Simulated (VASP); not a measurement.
# FeSi (P2_13) in VASP: single point with r2SCAN

Aim: the single point of FeSi with r2SCAN.

All numbers are computed with VASP 6.6.1; they aren't measurements. Logs are shortened: lines on timing, memory, paths and dates and some standing lists are left out, and cuts for length are marked.

### Step 1. The cell of the first run

Symmetry: P2_13, No. 198, cubic system. The conventional cell has a = 4.405 Å, b = 4.405 Å, c = 4.405 Å, α = 90.00°, β = 90.00°, γ = 90.00°. Fe (site symmetry 3) has 7 Si at 2.25 to 2.47 Å and 6 Fe at 2.70 Å within 3.0 Å. Within 3.0 Å of Si (site symmetry 3) lie 7 Fe at 2.25 to 2.47 Å and 6 Si at 2.73 Å.

### Step 2. Single point, r2SCAN

POSCAR reads:

```
FeSi
1.0
    4.4051088055      0.0000000000      0.0000000000
    0.0000000000      4.4051088055      0.0000000000
    0.0000000000      0.0000000000      4.4051088055
Fe Si
4 4
Direct
    0.8633032715      0.6366967285      0.3633032715
    0.6366967285      0.3633032715      0.8633032715
    0.3633032715      0.8633032715      0.6366967285
    0.1366967285      0.1366967285      0.1366967285
    0.1588426920      0.3411573080      0.6588426920
    0.3411573080      0.6588426920      0.1588426920
    0.6588426920      0.1588426920      0.3411573080
    0.8411573080      0.8411573080      0.8411573080
```

INCAR.step1 reads:

```
SYSTEM = FeSi
  PREC = Accurate
  ENCUT = 520
  ISMEAR = -1
  SIGMA = 0.05
  LREAL = .FALSE.
  LASPH = .TRUE.
  NELM = 60
  NBANDS = 34
  GGA = PE
  ALGO = Normal
  EDIFF = 1E-4
  LWAVE = .TRUE.
  LCHARG = .FALSE.
```

INCAR.step2 reads:

```
SYSTEM = FeSi
  PREC = Accurate
  ENCUT = 520
  EDIFF = 1E-7
  ISMEAR = -1
  SIGMA = 0.05
  LREAL = .FALSE.
  LASPH = .TRUE.
  NELM = 60
  ALGO = Normal
  ISIF = 2
  LWAVE = .FALSE.
  LCHARG = .FALSE.
  METAGGA = R2SCAN
  LMIXTAU = .TRUE.
  NBANDS = 34
  ISTART = 1
```

KPOINTS reads:

```
regular mesh
0
G
  9 9 9
  0 0 0
```

Potentials or basis: VASP PAW PBE potentials, release 64 (Fe, Si).

Run with:

```console
$ cat potpaw_PBE.64/Fe/POTCAR potpaw_PBE.64/Si/POTCAR > POTCAR
$ cp INCAR.step1 INCAR
$ mpirun -np 1 vasp_std > vasp.out
$ cp INCAR.step2 INCAR
$ mpirun -np 1 vasp_std > vasp.out
```

OUTCAR:

```text
SYSTEM = FeSi
   PREC = Accurate
   ENCUT = 520
   EDIFF = 1E-7
   ISMEAR = -1
   LREAL = .FALSE.
   LASPH = .TRUE.
   NELM = 60
   ISIF = 2
   METAGGA = R2SCAN
   ISTART = 1

 ion  position               nearest neighbor table
   1  0.863  0.637  0.363-   5 2.25   6 2.29   7 2.29   8 2.29   7 2.47   8 2.47   6 2.47   2 2.70
                             2 2.70   3 2.70   4 2.70   3 2.70   4 2.70
   2  0.637  0.363  0.863-   6 2.25   5 2.29   7 2.29   8 2.29   5 2.47   7 2.47   8 2.47   1 2.70
                             1 2.70   3 2.70   3 2.70   4 2.70   4 2.70
   3  0.363  0.863  0.637-   7 2.25   6 2.29   5 2.29   8 2.29   6 2.47   5 2.47   8 2.47   1 2.70
                             4 2.70   2 2.70   2 2.70   1 2.70   4 2.70
   4  0.137  0.137  0.137-   8 2.25   6 2.29   7 2.29   5 2.29   6 2.47   5 2.47   7 2.47   2 2.70
                             3 2.70   1 2.70   3 2.70   1 2.70   2 2.70
   5  0.159  0.341  0.659-   1 2.25   2 2.29   3 2.29   4 2.29   3 2.47   4 2.47   2 2.47   8 2.73
                             6 2.73   6 2.73   8 2.73   7 2.73   7 2.73
   6  0.341  0.659  0.159-   2 2.25   1 2.29   3 2.29   4 2.29   1 2.47   3 2.47   4 2.47   8 2.73
                             5 2.73   5 2.73   7 2.73   7 2.73   8 2.73
   7  0.659  0.159  0.341-   3 2.25   2 2.29   1 2.29   4 2.29   2 2.47   1 2.47   4 2.47   8 2.73
                             8 2.73   5 2.73   6 2.73   6 2.73   5 2.73
   8  0.841  0.841  0.841-   4 2.25   2 2.29   3 2.29   1 2.29   2 2.47   1 2.47   3 2.47   5 2.73
                             6 2.73   7 2.73   7 2.73   5 2.73   6 2.73

  LATTYP: Found a simple cubic cell.
 ALAT       =     4.4051088055

  Lattice vectors:

 A1 = (   4.4051088055,   0.0000000000,   0.0000000000)
 A2 = (   0.0000000000,   4.4051088055,   0.0000000000)
 A3 = (   0.0000000000,   0.0000000000,   4.4051088055)

Analysis of symmetry for initial positions (statically):
=====================================================================
 Subroutine PRICEL returns:
 Original cell was already a primitive cell.

 Routine SETGRP: Setting up the symmetry group for a
 simple cubic supercell.

 Subroutine GETGRP returns: Found 12 space group operations
 (whereof  3 operations were pure point group operations)
 out of a pool of 48 trial point group operations.

The static configuration has the point symmetry C_3 .
 The point group associated with its full space group is T   .

Analysis of symmetry for dynamics (positions and initial velocities):
=====================================================================
 Subroutine PRICEL returns:
 Original cell was already a primitive cell.

 Routine SETGRP: Setting up the symmetry group for a
 simple cubic supercell.

 Subroutine GETGRP returns: Found 12 space group operations
 (whereof  3 operations were pure point group operations)
[... 121 lines left out ...]
   ISIF   =      2    stress and relaxation
   ISYM   =      2    0-nonsym 1-usesym 2-fastsym
   POTIM  = 0.5000    time-step for ionic-motion
   TEBEG  =    0.0;   TEEND  =   0.0 temperature during run
   PSTRESS=    0.0 pullay stress
   NELECT =      48.0000    total number of electrons
   NUPDOWN=      -1.0000    fix difference up-down
   EMIN   =  10.00;   EMAX   =-10.00  energy-range for DOS
   EFERMI =   0.00;   METHOD = LEGACY
   ISMEAR =    -1;   SIGMA  =   0.05  broadening in eV -4-tet -1-fermi 0-gaus
   EFERMI_NEDOS =   21; number of points for ismear=-14 and -15
   IALGO  =     38    algorithm
   IMIX   =      4    mixing-type and parameters
     AMIX     =   0.40;   BMIX     =  1.00
     AMIX_MAG =   1.60;   BMIX_MAG =  1.00
  volume/ion in A,a.u.               =      10.69        72.11
  Fermi-wavevector in a.u.,A,eV,Ry     =   1.350616  2.552294 24.819258  1.824164
  Thomas-Fermi vector in A             =   2.478106
   LORBIT       =      0    0 simple, 1 ext, 2 COOP (PROOUT), +10 PAW based schemes
   METAGGA = R2SCAN    functional components
   LHFCALC =     F    Hartree Fock is set to
   AEXX    =    0.0000 exact exchange contribution
   IVDW    =     0    specifies the selected vdW correction
   LEPSILON=     F    determine dielectric tensor
   LRPA    =     F    only Hartree local field effects (RPA)
 non-spin polarized calculation
  energy-cutoff  :      520.00
  volume of cell :       85.48
 maximum number of plane-waves:      2325
 NGX is ok and might be reduce to    36
   NGX = 17   NGY = 17   NGZ = 17

 number of electron      48.0000005 magnetization

 Free energy of the ion-electron system (eV)
  ---------------------------------------------------
  ext. energy  EPLUGINS =         0.00000000
  ---------------------------------------------------
  free energy    TOTEN  =       -94.76625480 eV

  energy without entropy =      -94.75826698  energy(sigma->0) =      -94.76226089

 E-fermi :  10.1358     XC(G=0): -13.9730

 val. band max:        9.9912202157   @ k =   0.3333   0.0000   0.0000
 cond. band min:      10.3196214113   @ k =   0.3333   0.1111   0.1111
 fundamental gap:      0.3284011956
 Fermi energy:        10.1357783821

 k-point     1 :       0.0000    0.0000    0.0000
  band No.  band energies     occupation
      1      -4.2020      2.00000
      2       1.5812      2.00000
      3       1.5812      2.00000
      4       1.5812      2.00000
      5       4.5204      2.00000
      6       4.5204      2.00000
[... 877 lines left out ...]
     33      14.7478      0.00000
     34      15.2762      0.00000

 [... further k-points ...]
[... 5 lines left out ...]
  --------------------------------------------------------------------------------------
  -------------------------------------------------------------------------------------
  Total        0.0281813      0.0281813      0.0281813      0.0000000      0.0000000      0.0000000
  in kB        0.5282043      0.5282043      0.5282043      0.0000000      0.0000000      0.0000000
  external PRESSURE =       0.5282043 kB  Pullay stress =       0.0000000 kB

 VOLUME and BASIS-vectors are now :
 -----------------------------------------------------------------------------
  energy-cutoff  :      520.00
  volume of cell :       85.48
      direct lattice vectors                 reciprocal lattice vectors
     4.405108806  0.000000000  0.000000000     0.227009149  0.000000000  0.000000000
     0.000000000  4.405108806  0.000000000     0.000000000  0.227009149  0.000000000
     0.000000000  0.000000000  4.405108806     0.000000000  0.000000000  0.227009149

 POSITION                                       TOTAL-FORCE (eV/Angst)
 -----------------------------------------------------------------------------------
      3.80294      2.80472      1.60039        -0.017553      0.017553     -0.017553
      2.80472      1.60039      3.80294         0.017553     -0.017553     -0.017553
      1.60039      3.80294      2.80472        -0.017553     -0.017553      0.017553
      0.60216      0.60216      0.60216         0.017553      0.017553      0.017553
      0.69972      1.50284      2.90227         0.000403     -0.000403      0.000403
      1.50284      2.90227      0.69972        -0.000403      0.000403      0.000403
      2.90227      0.69972      1.50284         0.000403      0.000403     -0.000403
      3.70539      3.70539      3.70539        -0.000403     -0.000403     -0.000403
 -----------------------------------------------------------------------------------
    total drift:                               -0.000001     -0.000001     -0.000000

  FREE ENERGIE OF THE ION-ELECTRON SYSTEM (eV)
  ---------------------------------------------------
  free  energy   TOTEN  =       -94.7662547977 eV

  energy  without entropy=      -94.7582669814  energy(sigma->0) =      -94.76226089
```

OUTCAR.step1:

```text
SYSTEM = FeSi
   PREC = Accurate
   ENCUT = 520
   ISMEAR = -1
   LREAL = .FALSE.
   LASPH = .TRUE.
   NELM = 60
[... 1141 lines left out ...]
      1.50284      2.90227      0.69972         0.018125     -0.018125     -0.018125
      2.90227      0.69972      1.50284        -0.018125     -0.018125      0.018125
      3.70539      3.70539      3.70539         0.018125      0.018125      0.018125
 -----------------------------------------------------------------------------------
    total drift:                               -0.000001     -0.000001     -0.000000

  FREE ENERGIE OF THE ION-ELECTRON SYSTEM (eV)
  ---------------------------------------------------
  free  energy   TOTEN  =       -58.7384788027 eV

  energy  without entropy=      -58.7034568107  energy(sigma->0) =      -58.72096781
```

Wall time 3.7 min (1 thread of Intel Xeon 6975P-C (Granite Rapids), shared host); peak memory 0.28 GiB.

Results:

```
Free energy            : -94.7663 eV
Pressure               : 0.1 GPa
Largest force          : 0.030 eV/Å
Band gap on the k mesh : 0.33 eV (least direct gap 0.35 eV)
```

Forces in eV/Å, atoms in the order of the input:
```
Fe  -0.018  0.018 -0.018
Fe   0.018 -0.018 -0.018
Fe  -0.018 -0.018  0.018
Fe   0.018  0.018  0.018
Si   0.000  0.000  0.000
Si   0.000  0.000  0.000
Si   0.000  0.000  0.000
Si   0.000  0.000  0.000
```

Caveat: the PAW data sets were made with another functional, which shifts forces and pressure a little. Spin polarisation is off, so any magnetic state and its effect on volume and gap are missing.
